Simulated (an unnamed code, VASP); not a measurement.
# Ti3Si (P4_2/n) in two plane-wave programs, part 2 of 2

Aim: how closely do two programs agree when they are given the same cell, functional and k mesh? Of the first pair: The structure shown is the start of the unnamed-code relaxation below; VASP solves that cell, so the two are compared at the walk's first step.

VASP 6.6.1 and the unnamed code.

So far. Step 3 (VASP: single point, PBEsol, start cell, pair 1): The run ends at a pressure of -3.80 GPa, with forces up to 0.030 eV/Å.

**6. VASP: single point, PBEsol, relaxed cell, pair 2**

Level of this step: PBEsol; plane waves and PAW (Ti_sv, Si) (VASP).

The same cell, functional, mesh and smearing now go to VASP, with its own data sets.

INCAR

```
SYSTEM = Ti3Si
PREC = Accurate
ENCUT = 500
EDIFF = 1E-06
NELM = 120
ISMEAR = -1
SIGMA = 0.05
LREAL = Auto
ALGO = Normal
GGA = PS
NBANDS = 188
LASPH = .TRUE.
LORBIT = 11
LWAVE = .FALSE.
LCHARG = .FALSE.
ISIF = 2
GGA_COMPAT = .FALSE.
KPAR = 4
```

POSCAR

```
Ti3Si
1.0
   10.0488350506      0.0000000000      0.0000000000
    0.0000000000     10.0488350506      0.0000000000
    0.0000000000      0.0000000000      5.0192481944
Ti Si
24 8
Direct
    0.6824693542      0.2170590404      0.9966277378
    0.3175306458      0.7829409596      0.9966277378
    0.2829409596      0.1824693542      0.4966277378
    0.7170590404      0.8175306458      0.4966277378
    0.8175306458      0.2829409596      0.5033722622
    0.1824693542      0.7170590404      0.5033722622
    0.2170590404      0.3175306458      0.0033722622
    0.7829409596      0.6824693542      0.0033722622
    0.5278527270      0.6416701839      0.7174106982
    0.4721472730      0.3583298161      0.7174106982
    0.8583298161      0.0278527270      0.2174106982
    0.1416701839      0.9721472730      0.2174106982
    0.9721472730      0.8583298161      0.7825893018
    0.0278527270      0.1416701839      0.7825893018
    0.6416701839      0.4721472730      0.2825893018
    0.3583298161      0.5278527270      0.2825893018
    0.5812538916      0.1068631606      0.4675380197
    0.4187461084      0.8931368394      0.4675380197
    0.3931368394      0.0812538916      0.9675380197
    0.6068631606      0.9187461084      0.9675380197
    0.9187461084      0.3931368394      0.0324619803
    0.0812538916      0.6068631606      0.0324619803
    0.1068631606      0.4187461084      0.5324619803
    0.8931368394      0.5812538916      0.5324619803
    0.5417579145      0.7053055951      0.2111502769
    0.4582420855      0.2946944049      0.2111502769
    0.7946944049      0.0417579145      0.7111502769
    0.2053055951      0.9582420855      0.7111502769
    0.9582420855      0.7946944049      0.2888497231
    0.0417579145      0.2053055951      0.2888497231
    0.7053055951      0.4582420855      0.7888497231
    0.2946944049      0.5417579145      0.7888497231
```

KPOINTS

```
Automatic mesh
0
Gamma
4 4 8
0 0 0
```

The projector-augmented-wave data sets are Ti_sv and Si (PBE family, release 64).

Started as:

```sh
$ mpirun -np 4 vasp_std
```

The log of the run:

```text
[banner, memory and clock lines left out]
running    4 mpi-ranks, on    1 nodes
[...]
[... a notice as in an earlier step ...]

 LDA part: xc-table for (Slater+PW92), standard interpolation
 POSCAR, INCAR and KPOINTS ok, starting setup
[...]
entering main loop
       N       E                     dE             d eps       ncg     rms          rms(c)
DAV:   1     0.472655783833E+04    0.47266E+04   -0.14897E+05 11368   0.201E+03
DAV:   2     0.449839084136E+03   -0.42767E+04   -0.41939E+04 11280   0.658E+02
DAV:   3    -0.182267103912E+03   -0.63211E+03   -0.60646E+03 16352   0.219E+02
DAV:   4    -0.294727043631E+03   -0.11246E+03   -0.11002E+03 16424   0.735E+01
[...]
DAV:  17    -0.263352057760E+03   -0.24113E-05   -0.23961E-05 15064   0.265E-02    0.654E-03
DAV:  18    -0.263352056437E+03    0.13236E-05   -0.43030E-06 10296   0.838E-03    0.209E-03
DAV:  19    -0.263352056779E+03   -0.34247E-06   -0.86758E-07  7344   0.444E-03
   1 F= -.26335206E+03 E0= -.26320495E+03  d E =-.294221E+00
```

From OUTCAR (step 6):

```text
  Total       -0.2357315     -0.2357315     -0.1514096      0.0000002      0.0000000      0.0000000
  in kB       -0.7451746     -0.7451746     -0.4786234      0.0000008      0.0000000      0.0000000
  external PRESSURE =      -0.6563242 kB  Pullay stress =       0.0000000 kB

 POSITION                                       TOTAL-FORCE (eV/Angst)
 -----------------------------------------------------------------------------------
      6.85802      2.18119      5.00232         0.007896     -0.001622     -0.002222
      3.19081      7.86764      5.00232        -0.007896      0.001622     -0.002222
      2.84323      1.83360      2.49270         0.001622      0.007896     -0.002222
      7.20561      8.21523      2.49270        -0.001622     -0.007896     -0.002222
      8.21523      2.84323      2.52655        -0.007896      0.001622      0.002222
      1.83360      7.20561      2.52655         0.007896     -0.001622      0.002222
      2.18119      3.19081      0.01693        -0.001622     -0.007896      0.002222
      7.86764      6.85802      0.01693         0.001622      0.007896      0.002222
      5.30430      6.44804      3.60086        -0.023443      0.018478     -0.002928
      4.74453      3.60080      3.60086         0.023443     -0.018478     -0.002928
      8.62521      0.27989      1.09124        -0.018478     -0.023443     -0.002928
      1.42362      9.76895      1.09124         0.018478      0.023443     -0.002928
      9.76895      8.62521      3.92801         0.023443     -0.018478      0.002928
      0.27989      1.42362      3.92801        -0.023443      0.018478      0.002928
[...]
-----------------------------------------------------------------------------------
    total drift:                               -0.000000      0.000000      0.000000

  FREE ENERGIE OF THE ION-ELECTRON SYSTEM (eV)
  ---------------------------------------------------
  free  energy   TOTEN  =      -263.3520567791 eV

  energy  without entropy=     -263.0578360072  energy(sigma->0) =     -263.20494639

[... 1 part as in an earlier step ...]

[... 2 further parts left out ...]
[key lines of the parts left out:]
E-fermi :   8.6154
```

The run ends at a pressure of -0.07 GPa, with forces up to 0.030 eV/Å.

**7. Side by side**

What differs besides the data sets and the points named for the pairs above, as far as they apply: the cutoff is 420 eV in the unnamed code and 500 eV in VASP (PREC = Accurate, projectors in real space); the unnamed code's pressure holds a Pulay correction, VASP's none. Total energies have different zeros and are not compared.

The two programs side by side:

| quantity | unnamed code | VASP | difference |
| --- | --- | --- | --- |
| pressure (GPa) | 0.00 | -0.07 | +0.06 |

The largest component of a force difference here is 22 meV/Å.

**8. Results**

```yaml
r_m_s_force_difference_single_point_pbesol_start_cell_pair_1: 3.0 meV/Å
difference_in_pressure_single_point_pbesol_relaxed_cell_pair_2: 0.064 GPa
r_m_s_force_difference_single_point_pbesol_relaxed_cell_pair_2: 11 meV/Å
```

In words: The r.m.s. force difference is 11 meV/Å (single point, PBEsol, relaxed cell, pair 2), within the 12 meV/Å picked in this series as the mark of a large difference. Such differences can come from data sets, numerical settings and the points named under the comparisons, not from the functional's error against experiment.

[Lines on the potential files, build, host, timing and source positions are cut from VASP's logs without a mark.]

[Logs are printed without paths, hosts, clocks, repeated set-up lines and the standing remarks that a program may print on its own settings, such as how far it seeks lower states.]

[Hosts, paths, dates, database ids (printed as entryN), source tags and the programs' standing remarks are cut or masked in the printed files.]

[VASP runs that did not converge can be left out without a line of their own.]
